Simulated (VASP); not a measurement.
## TbBe: energy above the lowest point against volume scale, fitted and tested on a withheld row

System: TbBe, 1 Tb and 1 Be in the cell, space group R-3m. It takes the structure of COD entry 1539648, TbZn (space group 221 there), with some of its atoms replaced by other elements, volume scaled by an estimate. From the study “TbBe with revPBE + D3: from relaxation to properties”.

Method: revPBE with D3, spin-polarised from a ferromagnetic start; plane waves and PAW (Tb, Be); invented cell (VASP 6.6.1). Settings shared by all rows: PAW datasets (Tb, Be), PAW release PBE 64, 7×7×7 k-mesh, ENCUT 450 eV, ISMEAR -1, SIGMA 0.05 eV, starting moments 5.917 0.005 μB. The run is spin-polarised, with a total moment of 6.32 μB a cell. Spin-orbit coupling is left out, and with elements this heavy it would split and shift bands near the Fermi level. The k-sampling is coarse for a metal, so the Fermi level, moments, pressures and the shape of the cell carry errors. Only the typed magnetic starts were tried, so the magnetic ground state may differ and with it the other results. All values are for a static lattice at zero temperature.

The table, with one value held back:

| volume scale | energy above the lowest point (meV/atom) |
| --- | --- |
| 0.94 | 14.78 |
| 0.96 | 6.69 |
| 0.98 | 1.79 |
| 1 | 0.00 |
| 1.02 | ? |
| 1.04 | 4.40 |
| 1.06 | 10.01 |

**Question.** What energy above the lowest point should the row at volume scale = 1.02 hold? Fit a suitable law to the other rows.

**Law.** Energy against volume follows the Birch–Murnaghan form, which is a polynomial in the Eulerian strain: third order, a cubic in t = (V/1)^(−2/3) − 1. In symbols, E = c0 + c1 t + c2 t² + c3 t³, with energy above the lowest point in meV/atom.

**Fit.** Least squares on 6 rows gives c0 = 0.019333, c1 = 29.0885, c2 = 7649.71 and c3 = -183.219.

| volume scale | t | computed | fit | computed − fit |
| --- | --- | --- | --- | --- |
| 0.94 | 0.042113 | 14.78 | 14.797 | -0.017 |
| 0.96 | 0.027588 | 6.69 | 6.640 | 0.050 |
| 0.98 | 0.01356 | 1.79 | 1.820 | -0.030 |
| 1 | 0 | 0.00 | 0.019 | -0.019 |
| 1.04 | -0.025808 | 4.40 | 4.367 | 0.033 |
| 1.06 | -0.038101 | 10.01 | 10.026 | -0.016 |

The slope vanishes at t = -0.001901, so the minimum lies at V = 1 × (1 + t)^(−3/2) = 1.003.

**Prediction.** At volume scale = 1.02, t = -0.013115, so the law predicts 0.954 meV/atom. The computed value is 0.92 meV/atom, 0.034 below the prediction. The row lies between fitted rows, so this is an interpolation. The miss is about equal to the rms residual of the fit, 0.030.

Wall times in the study that this comes from, which may hold more runs than are used here (VASP, SCF, revPBE with dispersion, spin-polarised, TbBe, 2 atoms, k-mesh 7×7×7, cutoff 450 eV): 7 runs, 2 to 2.6 min each, on 1 MPI rank of Intel Xeon 6975P-C (Granite Rapids), shared host.

[Hosts, paths, dates, database ids (printed as entryN), source tags and the programs' standing remarks are cut or masked in the printed files.]

[A measured line is paired with the nearest computed mode of its activity, which favours agreement.]

[In band tables of VASP the shares of atoms and orbitals are scaled to a sum of 1 inside the atoms' spheres.]
